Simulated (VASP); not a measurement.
# HfOs (P4/mmm) in VASP: a series of runs, part 2 of 2

VASP 6.6.1. Earlier steps stand in the parts before.

## Step 4: Single point, PBEsol (zz strain of +1 %)

Input file INCAR:

```
PREC = Accurate ; ENCUT = 520
EDIFF = 1E-7 ; ISMEAR = -1
SIGMA = 0.05 ; LREAL = F
LASPH = T ; NELM = 80
ALGO = Normal ; ISIF = 2
LWAVE = F ; LCHARG = T
GGA = PS ; LELF = T
LVHAR = T ; NBANDS = 16
```

Input file KPOINTS:

```
Automatic mesh
0
Gamma
  10 10 10
```

Input file POSCAR:

```
HfOs
1.0
    3.2390000000      0.0000000000      0.0000000000
    0.0000000000      3.2390000000      0.0000000000
    0.0000000000      0.0000000000      3.2713900000
Hf Os
1 1
Direct
    0.0000000000      0.0000000000      0.0000000000
    0.5000000000      0.5000000000      0.5000000000
```

Run with:

```bash
$ cat potpaw_PBE.64/Hf_pv/POTCAR potpaw_PBE.64/Os/POTCAR > POTCAR
$ mpirun -np 1 vasp_std > vasp.out
```

Wall time 17 s (1 thread of Intel Xeon 6975P-C (Granite Rapids), shared host); peak memory 0.2 GiB.

The run converged. Its results:

```
Free energy            : -24.1225 eV
Pressure               : -6.7 GPa
Band gap on the k mesh : zero (bands 9 and 10 overlap by 1.43 eV)
```

Stress tensor (GPa, compression positive):
```
-5.73  0.00  0.00
 0.00 -5.73  0.00
 0.00  0.00 -8.53
```

Levels at points of the mesh, in eV from the Fermi level:
| k point | band 6 | band 7 | band 8 | band 9 | band 10 | band 11 | band 12 | band 13 |
| --- | --- | --- | --- | --- | --- | --- | --- | --- |
| (0.00, 0.00, 0.00) | -5.29 | -1.64 | -1.64 | -1.54 | 2.35 | 2.50 | 5.95 | 5.96 |
| (0.50, 0.00, 0.00) | -3.59 | -1.86 | -1.78 | -0.94 | -0.73 | 1.03 | 1.22 | 1.34 |
| (0.50, 0.50, 0.00) | -3.44 | -3.44 | 0.49 | 0.69 | 0.82 | 0.82 | 3.33 | 6.07 |
| (0.00, 0.00, 0.50) | -3.61 | -1.77 | -1.77 | -0.99 | -0.68 | 0.84 | 1.38 | 1.38 |
| (0.50, 0.00, 0.50) | -3.33 | -3.32 | 0.38 | 0.60 | 0.75 | 0.75 | 3.14 | 5.97 |
| (0.50, 0.50, 0.50) | -3.20 | -2.12 | -2.05 | -2.05 | 0.50 | 0.58 | 4.07 | 6.16 |

Caveat: the cell differs from its parent crystal (zz strain of +1 %); the pressure is far from zero, so the cell isn’t at rest at this level; the potentials were made for another functional, which shifts forces and pressure; spin-orbit coupling is left out, which moves the levels of the heavy elements.

## Step 5: Single point, PBEsol (equal xx and yy strain of +1 %)

Input file INCAR:

```
SYSTEM = HfOs
ALGO = Normal ; EDIFF = 1E-6
ENCUT = 520 ; GGA = PS
ISIF = 2 ; ISMEAR = -1
LASPH = .TRUE. ; LCHARG = .FALSE.
LREAL = .FALSE. ; LWAVE = .FALSE.
NBANDS = 16 ; NELM = 80
PREC = Accurate ; SIGMA = 0.05
```

Input file KPOINTS:

```
k-points
0
G
  10 10 10
  0 0 0
```

Input file POSCAR:

```
HfOs
1.0
    3.2713900000      0.0000000000      0.0000000000
    0.0000000000      3.2713900000      0.0000000000
    0.0000000000      0.0000000000      3.2390000000
Hf Os
1 1
Direct
    0.0000000000      0.0000000000      0.0000000000
    0.5000000000      0.5000000000      0.5000000000
```

Potentials or basis: VASP PAW PBE potentials, release 64 (Hf_pv, Os).

Run with:

```bash
$ cat potpaw_PBE.64/Hf_pv/POTCAR potpaw_PBE.64/Os/POTCAR > POTCAR
$ mpirun -np 1 vasp_std > vasp.out
```

OUTCAR:

```text
SYSTEM = HfOs
   EDIFF = 1E-6
   ENCUT = 520
   GGA = PS
   ISIF = 2
   ISMEAR = -1
   LASPH = .TRUE.
   LREAL = .FALSE.
   NELM = 80
   PREC = Accurate

 ion  position               nearest neighbor table
   1  0.000  0.000  0.000-   2 2.82   2 2.82   2 2.82   2 2.82   2 2.82   2 2.82   2 2.82   2 2.82

   2  0.500  0.500  0.500-   1 2.82   1 2.82   1 2.82   1 2.82   1 2.82   1 2.82   1 2.82   1 2.82

  LATTYP: Found a simple tetragonal cell.
 ALAT       =     3.2713900000
 C/A-ratio  =     0.9900990099

  Lattice vectors:

 A1 = (   3.2713900000,   0.0000000000,   0.0000000000)
 A2 = (   0.0000000000,   3.2713900000,   0.0000000000)
 A3 = (   0.0000000000,   0.0000000000,   3.2390000000)

Analysis of symmetry for initial positions (statically):
=====================================================================
 Subroutine PRICEL returns:
 Original cell was already a primitive cell.

 Routine SETGRP: Setting up the symmetry group for a
 simple tetragonal supercell.

 Subroutine GETGRP returns: Found 16 space group operations
 (whereof 16 operations were pure point group operations)
 out of a pool of 16 trial point group operations.

The static configuration has the point symmetry D_4h.

Analysis of symmetry for dynamics (positions and initial velocities):
=====================================================================
 Subroutine PRICEL returns:
 Original cell was already a primitive cell.

 Routine SETGRP: Setting up the symmetry group for a
 simple tetragonal supercell.

 Subroutine GETGRP returns: Found 16 space group operations
 (whereof 16 operations were pure point group operations)
 out of a pool of 16 trial point group operations.

The dynamic configuration has the point symmetry D_4h.

 Subroutine INISYM returns: Found 16 space group operations
 (whereof 16 operations are pure point group operations),
 and found     1 'primitive' translations

----------------------------------------------------------------------------------------

                                     Primitive cell

  volume of cell :      34.6638

  direct lattice vectors                    reciprocal lattice vectors
     3.271390000  0.000000000  0.000000000     0.305680460  0.000000000  0.000000000
     0.000000000  3.271390000  0.000000000     0.000000000  0.305680460  0.000000000
     0.000000000  0.000000000  3.239000000     0.000000000  0.000000000  0.308737265

  length of vectors
     3.271390000  3.271390000  3.239000000     0.305680460  0.305680460  0.308737265

  position of ions in fractional coordinates (direct lattice)
     0.000000000  0.000000000  0.000000000
     0.500000000  0.500000000  0.500000000

  ion indices of the primitive-cell ions
   primitive index   ion index
                 1           1
                 2           2

----------------------------------------------------------------------------------------

 KPOINTS: k-points

Automatic generation of k-mesh.
 Grid dimensions read from file:
 generate k-points for:   10   10   10

 Generating k-lattice:

  Cartesian coordinates                     Fractional coordinates (reciprocal lattice)
     0.030568046  0.000000000  0.000000000     0.100000000  0.000000000  0.000000000
     0.000000000  0.030568046  0.000000000     0.000000000  0.100000000  0.000000000
     0.000000000  0.000000000  0.030873726     0.000000000  0.000000000  0.100000000

  Length of vectors
     0.030568046  0.030568046  0.030873726

  Shift w.r.t. Gamma in fractional coordinates (k-lattice)
     0.000000000  0.000000000  0.000000000

 Subroutine IBZKPT returns following result:
 ===========================================

 Found    126 irreducible k-points:

 Following reciprocal coordinates:
            Coordinates               Weight
  0.000000  0.000000  0.000000      1.000000
  0.100000  0.000000  0.000000      4.000000
  0.200000  0.000000  0.000000      4.000000
  0.300000  0.000000  0.000000      4.000000
  0.400000  0.000000  0.000000      4.000000
  0.500000  0.000000  0.000000      2.000000
[... 16 lines left out ...]
  0.100000  0.000000  0.100000      8.000000
  0.200000  0.000000  0.100000      8.000000
 [... further k-points ...]
   k-points           NKPTS =    126   k-points in BZ     NKDIM =    126   number of bands    NBANDS=     16
   number of dos      NEDOS =    301   number of ions     NIONS =      2
   total plane-waves  NPLWV =  13824
   dimension x,y,z NGX =    24 NGY =   24 NGZ =   24
   dimension x,y,z NGXF=    48 NGYF=   48 NGZF=   48
   ions per type =               1   1
   NGX,Y,Z   is equivalent  to a cutoff of  12.20, 12.20, 12.32 a.u.
   NGXF,Y,Z  is equivalent  to a cutoff of  24.39, 24.39, 24.64 a.u.
 SYSTEM =  HfOs
   PREC   = accura    normal or accurate (medium, high low for compatibility)
   ISTART =      0    job   : 0-new  1-cont  2-samecut
   ICHARG =      2    charge: 1-file 2-atom 10-const
   ISPIN  =      1    spin polarized calculation?
   LNONCOLLINEAR =      F non collinear calculations
   LSORBIT =      F    spin-orbit coupling
   LASPH  =      T    aspherical Exc in radial PAW
   ENCUT  =  520.0 eV  38.22 Ry    6.18 a.u.   6.08  6.08  6.02*2*pi/ulx,y,z
   NELM   =     80;   NELMIN=  2; NELMDL= -5     # of ELM steps
   EDIFF  = 0.1E-05   stopping-criterion for ELM
   LREAL  =      F    real-space projection
   EDIFFG = 0.1E-04   stopping-criterion for IOM
   NSW    =      0    number of steps for IOM
   IBRION =     -1    ionic relax: 0-MD 1-quasi-New 2-CG
   NFREE  =      0    steps in history (QN), initial steepest desc. (CG)
   ISIF   =      2    stress and relaxation
   ISYM   =      2    0-nonsym 1-usesym 2-fastsym
   POTIM  = 0.5000    time-step for ionic-motion
   TEBEG  =    0.0;   TEEND  =   0.0 temperature during run
   PSTRESS=    0.0 pullay stress
   NELECT =      18.0000    total number of electrons
   NUPDOWN=      -1.0000    fix difference up-down
   EMIN   =  10.00;   EMAX   =-10.00  energy-range for DOS
   EFERMI =   0.00;   METHOD = LEGACY
   ISMEAR =    -1;   SIGMA  =   0.05  broadening in eV -4-tet -1-fermi 0-gaus
   EFERMI_NEDOS =   21; number of points for ismear=-14 and -15
   IALGO  =     38    algorithm
   IMIX   =      4    mixing-type and parameters
     AMIX     =   0.40;   BMIX     =  1.00
     AMIX_MAG =   1.60;   BMIX_MAG =  1.00
  volume/ion in A,a.u.               =      17.33       116.96
  Fermi-wavevector in a.u.,A,eV,Ry     =   1.315852  2.486600 23.558042  1.731467
  Thomas-Fermi vector in A             =   2.446006
   LORBIT       =      0    0 simple, 1 ext, 2 COOP (PROOUT), +10 PAW based schemes
   GGA     = PS    functional components
   LHFCALC =     F    Hartree Fock is set to
   AEXX    =    0.0000 exact exchange contribution
   IVDW    =     0    specifies the selected vdW correction
   LEPSILON=     F    determine dielectric tensor
   LRPA    =     F    only Hartree local field effects (RPA)
 non-spin polarized calculation
  energy-cutoff  :      520.00
  volume of cell :       34.66
 maximum number of plane-waves:       952
   NGX = 13   NGY = 13   NGZ = 13

 number of electron      18.0000004 magnetization

 Free energy of the ion-electron system (eV)
  ---------------------------------------------------
  ext. energy  EPLUGINS =         0.00000000
  ---------------------------------------------------
  free energy    TOTEN  =       -24.10605709 eV

  energy without entropy =      -24.10240127  energy(sigma->0) =      -24.10422918

 E-fermi :   6.7936     XC(G=0): -12.7682

 val. band max:        6.7909431247   @ k =   0.4000   0.1000   0.5000
 cond. band min:       6.8668045694   @ k =   0.5000   0.1000   0.1000
 fundamental gap:      0.0758614447
 Fermi energy:         6.7936064722

 k-point     1 :       0.0000    0.0000    0.0000
  band No.  band energies     occupation
      1     -23.6056      2.00000
      2     -23.6056      2.00000
      3     -23.5943      2.00000
      4      -2.1885      2.00000
      5       1.5430      2.00000
      6       1.5707      2.00000
[... 8 lines left out ...]
     15      14.5690      0.00000
     16      14.5690      0.00000
[... 419 lines left out ...]
 k-point    24 :       0.2000    0.0000    0.1000
  band No.  band energies     occupation
      1     -23.7322      2.00000
      2     -23.6259      2.00000
      3     -23.5983      2.00000
      4      -1.1296      2.00000
      5       2.0711      2.00000
      6       2.2710      2.00000
[... 8 lines left out ...]
     15      13.3890      0.00000
     16      17.2271      0.00000

 [... further k-points ...]

------------------------ aborting loop because EDIFF is reached ----------------------------------------

  FORCE on cell =-STRESS in cart. coord.  units (eV):
  Direction    XX          YY          ZZ          XY          YZ          ZX
  --------------------------------------------------------------------------------------
  -------------------------------------------------------------------------------------
  Total       -2.0915644     -2.0915644     -1.4881291      0.0000000      0.0000000     -0.0000000
  in kB      -96.6732292    -96.6732292    -68.7821260      0.0000000      0.0000000     -0.0000000
  external PRESSURE =     -87.3761948 kB  Pullay stress =       0.0000000 kB

 VOLUME and BASIS-vectors are now :
 -----------------------------------------------------------------------------
  energy-cutoff  :      520.00
  volume of cell :       34.66
      direct lattice vectors                 reciprocal lattice vectors
     3.271390000  0.000000000  0.000000000     0.305680460  0.000000000  0.000000000
     0.000000000  3.271390000  0.000000000     0.000000000  0.305680460  0.000000000
     0.000000000  0.000000000  3.239000000     0.000000000  0.000000000  0.308737265

 POSITION                                       TOTAL-FORCE (eV/Angst)
 -----------------------------------------------------------------------------------
      0.00000      0.00000      0.00000         0.000000      0.000000      0.000000
      1.63569      1.63569      1.61950         0.000000      0.000000      0.000000
 -----------------------------------------------------------------------------------
    total drift:                                0.000000      0.000000     -0.000000

  FREE ENERGIE OF THE ION-ELECTRON SYSTEM (eV)
  ---------------------------------------------------
  free  energy   TOTEN  =       -24.1060570861 eV

  energy  without entropy=      -24.1024012688  energy(sigma->0) =      -24.10422918
```

stdout:

```text
POSCAR found type information on POSCAR HfOs
 POSCAR found :  2 types and       2 ions
 scaLAPACK will be used
 -----------------------------------------------------------------------------
|                                                                             |
|                                                                             |
|     You enforced a specific xc type in the INCAR file but a different       |
|     I HOPE YOU KNOW WHAT YOU ARE DOING!                                     |
|                                                                             |
 -----------------------------------------------------------------------------

 LDA part: xc-table for (Slater+PW92), standard interpolation
 POSCAR, INCAR and KPOINTS ok, starting setup
 FFT: planning ... GRIDC
 FFT: planning ... GRID_SOFT
 FFT: planning ... GRID
 WAVECAR not read
 entering main loop
```

Run time: 14 s. Hardware: 1 thread of Intel Xeon 6975P-C (Granite Rapids), shared host; peak memory 0.19 GiB.

What came out:

```yaml
Free_energy: -24.1061 eV
Pressure: -8.7 GPa
Band_gap_on_the_k_mesh: zero (bands 9 and 10 overlap by 1.41 eV)
```

Caveat: the cell differs from its parent crystal (equal xx and yy strain of +1 %); the pressure is far from zero, so the cell isn’t at rest at this level; the potentials were made for another functional, which shifts forces and pressure; spin-orbit coupling is left out, which moves the levels of the heavy elements.

## Step 6: Single point, PBEsol (zz strain of +2 %)

Input file INCAR:

```
ALGO = Normal ; EDIFF = 1E-7
ENCUT = 520 ; GGA = PS
ISIF = 2 ; ISMEAR = -1
LASPH = T ; LCHARG = F
LREAL = F ; LWAVE = F
NBANDS = 16 ; NELM = 80
PREC = Accurate ; SIGMA = 0.05
```

Input file KPOINTS:

```
k-points
0
Gamma
  10 10 10
```

Input file POSCAR:

```
HfOs
1.0
    3.2390000000      0.0000000000      0.0000000000
    0.0000000000      3.2390000000      0.0000000000
    0.0000000000      0.0000000000      3.3037800000
Hf Os
1 1
Direct
    0.0000000000      0.0000000000      0.0000000000
    0.5000000000      0.5000000000      0.5000000000
```

Potentials or basis: VASP PAW PBE potentials, release 64 (Hf_pv, Os).

Run with:

```bash
$ cat potpaw_PBE.64/Hf_pv/POTCAR potpaw_PBE.64/Os/POTCAR > POTCAR
$ mpirun -np 1 vasp_std > vasp.out
```

Wall time 19 s (1 thread of Intel Xeon 6975P-C (Granite Rapids), shared host); peak memory 0.2 GiB.

Results (log left out):

| Property | Result |
| --- | --- |
| Free energy | -24.1005 eV |
| Pressure | -8.7 GPa |
| Band gap on the k mesh | zero (bands 9 and 10 overlap by 1.51 eV) |

Stress tensor (GPa, compression positive):
```
 -6.89   0.00   0.00
  0.00  -6.89   0.00
  0.00   0.00 -12.31
```

Levels at points of the mesh, in eV from the Fermi level:
```tsv
k point	band 5	band 6	band 7	band 8	band 9	band 10	band 11	band 12	band 13	band 14
(0.00, 0.00, 0.00)	-5.27	-5.21	-1.66	-1.66	-1.46	2.25	2.54	5.87	5.90	5.90
(0.50, 0.00, 0.00)	-4.47	-3.53	-1.89	-1.75	-0.90	-0.75	1.06	1.12	1.36	3.99
(0.50, 0.50, 0.00)	-5.52	-3.47	-3.47	0.52	0.76	0.84	0.84	3.41	6.06	6.19
(0.00, 0.00, 0.50)	-4.62	-3.57	-1.73	-1.73	-1.00	-0.64	0.69	1.44	1.44	4.11
(0.50, 0.00, 0.50)	-5.55	-3.25	-3.24	0.27	0.62	0.69	0.69	3.04	5.88	6.12
(0.50, 0.50, 0.50)	-3.17	-3.17	-2.15	-2.01	-2.01	0.43	0.61	4.01	6.03	6.25
```

Caveat: the cell differs from its parent crystal (zz strain of +2 %); the pressure is far from zero, so the cell isn’t at rest at this level; the potentials were made for another functional, which shifts forces and pressure; spin-orbit coupling is left out, which moves the levels of the heavy elements.

## Step 7: Summary

```csv
cell,gap on the mesh (eV),pressure (GPa)
"a = 3.239, b = 3.239, c = 3.174 Å, 2 atoms",none,0.3
"a = 3.239, b = 3.239, c = 3.207 Å, 2 atoms",none,-2.2
"a = 3.239, b = 3.239, c = 3.271 Å, 2 atoms",none,-6.7
"a = 3.271, b = 3.271, c = 3.239 Å, 2 atoms",none,-8.7
"a = 3.239, b = 3.239, c = 3.304 Å, 2 atoms",none,-8.7
```

Alike in all rows: task single point; level PBEsol; potentials or basis VASP PAW PBE potentials, release 64 (Hf_pv, Os); no spin polarisation; k mesh 10 × 10 × 10; cutoff (eV) 520; smearing fermi-dirac 0.05 eV.

Caveats: spin-orbit coupling is left out, which moves the levels of the heavy elements; the pressure is far from zero, so the cell isn’t at rest at this level (at least some runs); the potentials were made for another functional, which shifts forces and pressure (at least some runs); the PAW data sets were made with another functional, which shifts forces and pressure a little (at least some runs).

Absolute energies hang on the potentials; compare differences alone.
